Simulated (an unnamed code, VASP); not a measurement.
# B2Ru: VASP beside the unnamed code, part 2 of 2

Aim: how closely do two programs agree when they are given the same cell, functional and k mesh? The structure shown comes from an earlier run, which isn't shown and may have moved the atoms alone.

VASP 6.6.1 and the unnamed code.

So far: The starting structure; the unnamed code: elastic constants, LDA.

### Step 3. VASP: elastic constants, LDA

Level of this step: LDA; plane waves and PAW (B, Ru_pv) (VASP).

The same cell, functional (in two slightly different forms), mesh and smearing now go to VASP, with its own data sets.

Lines of VASP's logs that name or quote its potential files are left out.

INCAR reads:

```
SYSTEM = B2Ru
PREC = Accurate
ENCUT = 500
EDIFF = 1E-08
NELM = 120
ISMEAR = 0
SIGMA = 0.1
LREAL = .FALSE.
ALGO = Normal
GGA = CA
NBANDS = 26
LASPH = .TRUE.
LORBIT = 11
LWAVE = .FALSE.
LCHARG = .FALSE.
ISIF = 3
IBRION = 6
NFREE = 2
POTIM = 0.015
NSW = 1
GGA_COMPAT = .FALSE.
KPAR = 2
```

POSCAR reads:

```
B2Ru
1.0
    2.8315169928      0.0000000000      0.0000000000
    0.0000000000      4.5965817738      0.0000000000
    0.0000000000      0.0000000000      4.0000882505
B Ru
4 2
Direct
    0.0000000000      0.8043779579      0.3627666094
    0.0000000000      0.1956220421      0.3627666094
    0.5000000000      0.3043779579      0.6372333906
    0.5000000000      0.6956220421      0.6372333906
    0.0000000000      0.0000000000      0.8486454229
    0.5000000000      0.5000000000      0.1513545771
```

KPOINTS reads:

```
Automatic mesh
0
Gamma
10 6 8
0 0 0
```

The projector-augmented-wave data sets are B and Ru_pv (LDA family, release 64).

Command:

```console
$ mpirun -np 2 vasp_std
```

Numbers of over 12 decimals in the logs are rounded to 6 here.

Log:

```text
[banner, memory and clock lines left out]
running    2 mpi-ranks, on    1 nodes
 distrk:  each k-point on    1 cores,    2 groups
 distr:  one band on    1 cores,    1 groups

 POSCAR found type information on POSCAR B Ru
 POSCAR found :  2 types and       6 ions
 LDA part: xc-table for (Slater(with rela. corr.)+CA(PZ))
 , standard interpolation
 POSCAR, INCAR and KPOINTS ok, starting setup
 FFT: planning ... GRIDC
 FFT: planning ... GRID_SOFT
 FFT: planning ... GRID
 WAVECAR not read
 entering main loop
       N       E                     dE             d eps       ncg     rms          rms(c)
DAV:   1     0.334238558415E+03    0.33424E+03   -0.21909E+04  6248   0.154E+03
DAV:   2    -0.442494876231E+02   -0.37849E+03   -0.37073E+03  6528   0.443E+02
DAV:   3    -0.595762974576E+02   -0.15327E+02   -0.15131E+02  7748   0.837E+01
DAV:   4    -0.597705236272E+02   -0.19423E+00   -0.19381E+00  7408   0.904E+00
DAV:   5    -0.597734059849E+02   -0.28824E-02   -0.28816E-02  7780   0.110E+00    0.390E+01
DAV:   6    -0.548510603506E+02    0.49223E+01   -0.51825E+01  6856   0.550E+01    0.915E+00
DAV:   7    -0.532132789887E+02    0.16378E+01   -0.14014E+01  6736   0.295E+01    0.734E+00
DAV:   8    -0.531010107870E+02    0.11227E+00   -0.43795E-01  7034   0.485E+00    0.196E+00
DAV:   9    -0.530944397355E+02    0.65711E-02   -0.35812E-02  7264   0.116E+00    0.233E-01
DAV:  10    -0.530937823699E+02    0.65737E-03   -0.39067E-03  7188   0.470E-01    0.828E-02
DAV:  11    -0.530937617249E+02    0.20645E-04   -0.31787E-04  6936   0.143E-01    0.244E-02
DAV:  12    -0.530937627829E+02   -0.10579E-05   -0.18716E-05  7742   0.345E-02    0.130E-02
DAV:  13    -0.530937616089E+02    0.11740E-05   -0.47319E-06  7092   0.162E-02    0.113E-03
DAV:  14    -0.530937616313E+02   -0.22459E-07   -0.26603E-07  7332   0.362E-03    0.126E-03
DAV:  15    -0.530937616284E+02    0.28849E-08   -0.50891E-08  6490   0.177E-03
   1 F= -.53093762E+02 E0= -.53090450E+02  d E =-.662405E-02
[... from here on, the cycles between the ionic steps are left out ...]
   2 F= -.53078031E+02 E0= -.53074638E+02  d E =-.678689E-02
   3 F= -.53068821E+02 E0= -.53065700E+02  d E =-.624070E-02
  18 F= -.53091867E+02 E0= -.53088547E+02  d E =-.664017E-02
  19 F= -.53091880E+02 E0= -.53088578E+02  d E =-.660406E-02
  20 F= -.53092586E+02 E0= -.53089286E+02  d E =-.660043E-02
  21 F= -.53092586E+02 E0= -.53089286E+02  d E =-.660036E-02
  22 F= -.53091819E+02 E0= -.53088573E+02  d E =-.649180E-02
  23 F= -.53091819E+02 E0= -.53088573E+02  d E =-.649180E-02
  24 F= -.53091257E+02 E0= -.53087791E+02  d E =-.693250E-02
 Finite differences progress:
  Degree of freedom:  12/ 12
  Displacement:        1/  2
  Total:              23/ 24
 bond charge predicted
       N       E                     dE             d eps       ncg     rms          rms(c)
DAV:   1    -0.530583219627E+02    0.32935E-01   -0.65549E+00  7630   0.350E+01    0.532E-01
DAV:   2    -0.530904757102E+02   -0.32154E-01   -0.33952E-01  6436   0.461E+00    0.282E-01
DAV:   3    -0.530899973811E+02    0.47833E-03   -0.10201E-02  7452   0.101E+00    0.200E-01
DAV:   4    -0.530896835994E+02    0.31378E-03   -0.14202E-03  7304   0.389E-01    0.992E-02
DAV:   5    -0.530896134575E+02    0.70142E-04   -0.30715E-04  6970   0.173E-01    0.259E-02
DAV:   6    -0.530896110105E+02    0.24470E-05   -0.43979E-05  6988   0.537E-02    0.160E-02
DAV:   7    -0.530896101998E+02    0.81065E-06   -0.33947E-06  7244   0.151E-02    0.488E-03
DAV:   8    -0.530896101264E+02    0.73474E-07   -0.42605E-07  7676   0.586E-03    0.139E-03
DAV:   9    -0.530896101241E+02    0.22919E-08   -0.47789E-08  6368   0.185E-03
  25 F= -.53089610E+02 E0= -.53086450E+02  d E =-.631951E-02
 Finite differences progress:
  Degree of freedom:  12/ 12
  Displacement:        2/  2
  Total:              24/ 24
```

Parts of OUTCAR (step 3):

```text
ion  position               nearest neighbor table
   1  0.000  0.804  0.363-   2 1.80   4 1.86   4 1.86   5 2.14   6 2.16   6 2.16   5 2.24
   2  0.000  0.196  0.363-   1 1.80   3 1.86   3 1.86   5 2.14   6 2.16   6 2.16   5 2.24
   3  0.500  0.304  0.637-   4 1.80   2 1.86   2 1.86   6 2.14   5 2.16   5 2.16   6 2.24
   4  0.500  0.696  0.637-   3 1.80   1 1.86   1 1.86   6 2.14   5 2.16   5 2.16   6 2.24
   5  0.000  0.000  0.849-   1 2.14   2 2.14   3 2.16   4 2.16   3 2.16   4 2.16   1 2.24   2 2.24
                             6 2.96   6 2.96   6 2.96   6 2.96
   6  0.500  0.500  0.151-   3 2.14   4 2.14   1 2.16   2 2.16   1 2.16   2 2.16   3 2.24   4 2.24
                             5 2.96   5 2.96   5 2.96   5 2.96

  LATTYP: Found a simple orthorhombic cell.
 ALAT       =     2.8315169928
 B/A-ratio  =     1.4127014815
 C/A-ratio  =     1.6233636547

 Subroutine GETGRP returns: Found  8 space group operations
 (whereof  4 operations were pure point group operations)

The static configuration has the point symmetry C_2v.
 The point group associated with its full space group is D_2h.

 Found    120 irreducible k-points:

   k-points           NKPTS =    120   k-points in BZ     NKDIM =    120   number of bands    NBANDS=     26

   dimension x,y,z NGX =    24 NGY =   36 NGZ =   30
   dimension x,y,z NGXF=    48 NGYF=   72 NGZF=   60

   ENCUT  =  500.0 eV  36.75 Ry    6.06 a.u.   5.16  8.38  7.29*2*pi/ulx,y,z

   NELECT =      40.0000    total number of electrons

 k-points in reciprocal lattice and weights: Automatic mesh
   0.00000000  0.00000000  0.00000000       0.002
   0.10000000  0.00000000  0.00000000       0.004
   0.20000000  0.00000000  0.00000000       0.004
   0.30000000  0.00000000  0.00000000       0.004
   0.40000000  0.00000000  0.00000000       0.004
   0.50000000  0.00000000  0.00000000       0.002
   0.00000000  0.16666667  0.00000000       0.004
   0.10000000  0.16666667  0.00000000       0.008
   0.20000000  0.16666667  0.00000000       0.008
[...]
--------------------------------------------------------------------------------

 Eigenvectors and eigenvalues of the dynamical matrix
 ----------------------------------------------------

   1 f  =   25.576549 THz   160.702194 2PiTHz  853.141828 cm-1   105.776058 meV
             X         Y         Z           dx          dy          dz
      0.000000  3.697389  1.451098    -0.000000    0.472675    0.147970
      0.000000  0.899193  1.451098    -0.000000   -0.472675    0.147970
      1.415758  1.399098  2.548990    -0.000000   -0.472675    0.147970
      1.415758  3.197484  2.548990    -0.000000    0.472675    0.147970
      0.000000  0.000000  3.394657     0.000000    0.000000   -0.096781
      1.415758  2.298291  0.605432     0.000000    0.000000   -0.096781

   2 f  =   21.537597 THz   135.324710 2PiTHz  718.416892 cm-1    89.072302 meV
             X         Y         Z           dx          dy          dz
      0.000000  3.697389  1.451098    -0.000000    0.304165    0.395185
      0.000000  0.899193  1.451098    -0.000000   -0.304165    0.395185
      1.415758  1.399098  2.548990     0.000000    0.304165   -0.395185
      1.415758  3.197484  2.548990     0.000000   -0.304165   -0.395185
      0.000000  0.000000  3.394657    -0.000000    0.000000   -0.051232
      1.415758  2.298291  0.605432     0.000000    0.000000    0.051232

   3 f  =   21.297514 THz   133.816225 2PiTHz  710.408587 cm-1    88.079400 meV
             X         Y         Z           dx          dy          dz
      0.000000  3.697389  1.451098    -0.000000   -0.116695   -0.485601
      0.000000  0.899193  1.451098    -0.000000   -0.116695    0.485601
      1.415758  1.399098  2.548990     0.000000    0.116695   -0.485601
      1.415758  3.197484  2.548990     0.000000    0.116695    0.485601
      0.000000  0.000000  3.394657     0.000000    0.033871   -0.000000
      1.415758  2.298291  0.605432    -0.000000   -0.033871    0.000000

   4 f  =   20.461711 THz   128.564720 2PiTHz  682.529202 cm-1    84.622798 meV
             X         Y         Z           dx          dy          dz
      0.000000  3.697389  1.451098     0.000000   -0.395170    0.297433
      0.000000  0.899193  1.451098     0.000000    0.395170    0.297433
      1.415758  1.399098  2.548990    -0.000000   -0.395170   -0.297433
      1.415758  3.197484  2.548990    -0.000000    0.395170   -0.297433
      0.000000  0.000000  3.394657     0.000000    0.000000   -0.103674
      1.415758  2.298291  0.605432     0.000000    0.000000    0.103674

   5 f  =   20.271061 THz   127.366833 2PiTHz  676.169816 cm-1    83.834335 meV
             X         Y         Z           dx          dy          dz
      0.000000  3.697389  1.451098    -0.498444    0.000000    0.000000
      0.000000  0.899193  1.451098    -0.498444    0.000000   -0.000000
      1.415758  1.399098  2.548990     0.498444    0.000000   -0.000000
      1.415758  3.197484  2.548990     0.498444    0.000000    0.000000
      0.000000  0.000000  3.394657    -0.055738   -0.000000   -0.000000
      1.415758  2.298291  0.605432     0.055738   -0.000000    0.000000

   6 f  =   20.111191 THz   126.362338 2PiTHz  670.837113 cm-1    83.173164 meV
             X         Y         Z           dx          dy          dz
      0.000000  3.697389  1.451098    -0.000000   -0.222685   -0.435655
      0.000000  0.899193  1.451098    -0.000000   -0.222685    0.435655
      1.415758  1.399098  2.548990     0.000000   -0.222685    0.435655
      1.415758  3.197484  2.548990     0.000000   -0.222685   -0.435655
      0.000000  0.000000  3.394657    -0.000000    0.145713   -0.000000
      1.415758  2.298291  0.605432     0.000000    0.145713   -0.000000

   7 f  =   19.439932 THz   122.144697 2PiTHz  648.446345 cm-1    80.397064 meV
             X         Y         Z           dx          dy          dz
      0.000000  3.697389  1.451098    -0.500000   -0.000000   -0.000000
      0.000000  0.899193  1.451098     0.500000   -0.000000    0.000000
      1.415758  1.399098  2.548990    -0.500000    0.000000    0.000000
      1.415758  3.197484  2.548990     0.500000    0.000000   -0.000000
      0.000000  0.000000  3.394657    -0.000000    0.000000   -0.000000
      1.415758  2.298291  0.605432     0.000000    0.000000    0.000000

   8 f  =   17.647904 THz   110.885048 2PiTHz  588.670696 cm-1    72.985832 meV
             X         Y         Z           dx          dy          dz
      0.000000  3.697389  1.451098    -0.000000    0.163029   -0.429029
      0.000000  0.899193  1.451098    -0.000000   -0.163029   -0.429029
      1.415758  1.399098  2.548990    -0.000000   -0.163029   -0.429029
      1.415758  3.197484  2.548990    -0.000000    0.163029   -0.429029
      0.000000  0.000000  3.394657     0.000000   -0.000000    0.280555
      1.415758  2.298291  0.605432     0.000000    0.000000    0.280555

   9 f  =   16.963588 THz   106.585368 2PiTHz  565.844392 cm-1    70.155732 meV
             X         Y         Z           dx          dy          dz
      0.000000  3.697389  1.451098    -0.000000    0.482535   -0.112662
      0.000000  0.899193  1.451098     0.000000    0.482535    0.112662
      1.415758  1.399098  2.548990    -0.000000   -0.482535   -0.112662
      1.415758  3.197484  2.548990     0.000000   -0.482535    0.112662
      0.000000  0.000000  3.394657    -0.000000    0.094518    0.000000
      1.415758  2.298291  0.605432     0.000000   -0.094518    0.000000

  10 f  =   13.990518 THz    87.905017 2PiTHz  466.673445 cm-1    57.860107 meV
             X         Y         Z           dx          dy          dz
      0.000000  3.697389  1.451098     0.500000    0.000000   -0.000000
      0.000000  0.899193  1.451098    -0.500000    0.000000    0.000000
      1.415758  1.399098  2.548990    -0.500000    0.000000    0.000000
      1.415758  3.197484  2.548990     0.500000    0.000000   -0.000000
      0.000000  0.000000  3.394657     0.000000   -0.000000   -0.000000
      1.415758  2.298291  0.605432     0.000000   -0.000000    0.000000

  11 f  =   13.445006 THz    84.477461 2PiTHz  448.477111 cm-1    55.604050 meV
             X         Y         Z           dx          dy          dz
      0.000000  3.697389  1.451098     0.453804   -0.000000    0.000000
      0.000000  0.899193  1.451098     0.453804   -0.000000   -0.000000
      1.415758  1.399098  2.548990     0.453804   -0.000000   -0.000000
      1.415758  3.197484  2.548990     0.453804   -0.000000    0.000000
      0.000000  0.000000  3.394657    -0.296856    0.000000   -0.000000
      1.415758  2.298291  0.605432    -0.296856    0.000000    0.000000

  12 f  =   13.141954 THz    82.573333 2PiTHz  438.368402 cm-1    54.350730 meV
             X         Y         Z           dx          dy          dz
      0.000000  3.697389  1.451098    -0.000000   -0.395341    0.245367
      0.000000  0.899193  1.451098    -0.000000   -0.395341   -0.245367
      1.415758  1.399098  2.548990    -0.000000   -0.395341   -0.245367
      1.415758  3.197484  2.548990    -0.000000   -0.395341    0.245367
      0.000000  0.000000  3.394657     0.000000    0.258845    0.000000
      1.415758  2.298291  0.605432     0.000000    0.258845   -0.000000

  13 f  =    8.497105 THz    53.388884 2PiTHz  283.432909 cm-1    35.141186 meV
             X         Y         Z           dx          dy          dz
      0.000000  3.697389  1.451098    -0.000000    0.036391   -0.073227
      0.000000  0.899193  1.451098    -0.000000   -0.036391   -0.073227
      1.415758  1.399098  2.548990    -0.000000    0.036391    0.073227
      1.415758  3.197484  2.548990    -0.000000   -0.036391    0.073227
      0.000000  0.000000  3.394657     0.000000    0.000000   -0.697587
      1.415758  2.298291  0.605432    -0.000000   -0.000000    0.697587
    [... 43 further lines ...]
      0.000000  0.000000  3.394657    -0.000000    0.641691   -0.000000
      1.415758  2.298291  0.605432    -0.000000    0.641691   -0.000000

 ELASTIC MODULI CONTR FROM IONIC RELAXATION (kBar)
 Direction    XX          YY          ZZ          XY          YZ          ZX
 --------------------------------------------------------------------------------
 XX        -537.6863    218.3429    152.0866     -0.0000     -0.0000     -0.0000
 YY         218.3429   -283.8873   -348.3238      0.0000     -0.0000      0.0000
 ZZ         152.0866   -348.3238   -618.9927      0.0000     -0.0000      0.0000
 XY          -0.0000      0.0000      0.0000   -292.9585      0.0000     -0.0000
 YZ          -0.0000     -0.0000     -0.0000      0.0000   -690.4410     -0.0000
 ZX          -0.0000      0.0000      0.0000     -0.0000     -0.0000   -857.7763
 --------------------------------------------------------------------------------

 TOTAL ELASTIC MODULI (kBar)
 Direction    XX          YY          ZZ          XY          YZ          ZX
 --------------------------------------------------------------------------------
 XX        5028.6882   2118.5746   1425.8246     -0.0000     -0.0000     -0.0000
 YY        2118.5746   5675.1157   1717.8423      0.0000     -0.0000      0.0000
 ZZ        1425.8246   1717.8423   7777.4223      0.0000     -0.0000      0.0000
 XY          -0.0000      0.0000      0.0000   1862.9565      0.0000     -0.0000
 YZ          -0.0000     -0.0000     -0.0000      0.0000   2273.0533     -0.0000
 ZX          -0.0000      0.0000      0.0000     -0.0000     -0.0000    962.9999
 --------------------------------------------------------------------------------

 total charge
# of ion       s       p       d       tot
------------------------------------------
    1        0.688   1.247   0.000   1.935
    2        0.688   1.247   0.000   1.935
    3        0.688   1.247   0.000   1.935
    4        0.688   1.247   0.000   1.935
    5        0.392   6.427   6.169  12.988
    6        0.392   6.427   6.169  12.988
--------------------------------------------------
tot          3.537  17.841  12.337  33.715
```

CONTCAR:

```
B2Ru
   1.00000000000000
     2.8315169928000001    0.0000000000000000    0.0000000000000000
     0.0000000000000000    4.5965817737999997    0.0000000000000000
     0.0000000000000000    0.0000000000000000    4.0000882505000002
  B               Ru
     4     2
Direct
     0.0000000000000000    0.8043779579000017    0.3627666093999977
     0.0000000000000000    0.1956220420999983    0.3627666093999977
     0.5000000000000000    0.3043779579000017    0.6372333906000023
     0.5000000000000000    0.6956220420999983    0.6372333906000023
     0.0000000000000000    0.0000000000000000    0.8448955056330172
     0.5000000000000000    0.5000000000000000    0.1513545771000011
```

The last energy, forces, stress and levels in OUTCAR belong to the last displaced cell, not to the cell of POSCAR.

Levels, forces or a CONTCAR printed for this step are those of its last displaced cell, not of the structure at rest.

### Step 4. Comparison

Known differences besides the potentials themselves: the two LDA forms differ slightly; the data sets hold 44 valence electrons in the unnamed code (on its default PAW (the set named soft_2) files) and 40 in VASP; the cutoff is 590 eV in the unnamed code and 500 eV in VASP; VASP's log shows a relativistic correction to its local exchange, the unnamed code's none; VASP takes each elastic constant from one size of strain, the unnamed code from those that its log lists. Total energies have different zeros and are not compared.

Compared:

| quantity | unnamed code | VASP | difference |
| --- | --- | --- | --- |
| C11 (GPa) | 498.9 | 502.9 | -0.78 % |
| C22 (GPa) | 564.9 | 567.5 | -0.47 % |
| C33 (GPa) | 772.8 | 777.7 | -0.64 % |
| C12 (GPa) | 210.2 | 211.9 | -0.76 % |
| C13 (GPa) | 142.2 | 142.6 | -0.29 % |
| C23 (GPa) | 168.8 | 171.8 | -1.71 % |
| C44 (GPa) | 226.5 | 227.3 | -0.35 % |
| C55 (GPa) | 97.3 | 96.3 | +1.04 % |
| C66 (GPa) | 185.5 | 186.3 | -0.44 % |

### Step 5. What came out

```
difference in C23 (elastic constants, LDA) : -1.7 %
```

**Reading.** The difference in C23 is -1.7 % (elastic constants, LDA), within the 5 % picked in this series as the mark of a large difference. The data sets hold unlike numbers of valence electrons (44 in the unnamed code and 40 in VASP), so part of the differences may come from the potentials. Such differences can come from data sets, numerical settings and the points named under the comparisons, not from the functional's error against experiment.

[Lines on the potential files, build, host, timing and source positions are cut from VASP's logs without a mark.]

[Logs are printed without paths, hosts, clocks, repeated set-up lines and the standing remarks that a program may print on its own settings, such as how far it seeks lower states.]

[Hosts, paths, dates, database ids (printed as entryN), source tags and the programs' standing remarks are cut or masked in the printed files.]

[VASP runs that did not converge can be left out without a line of their own.]
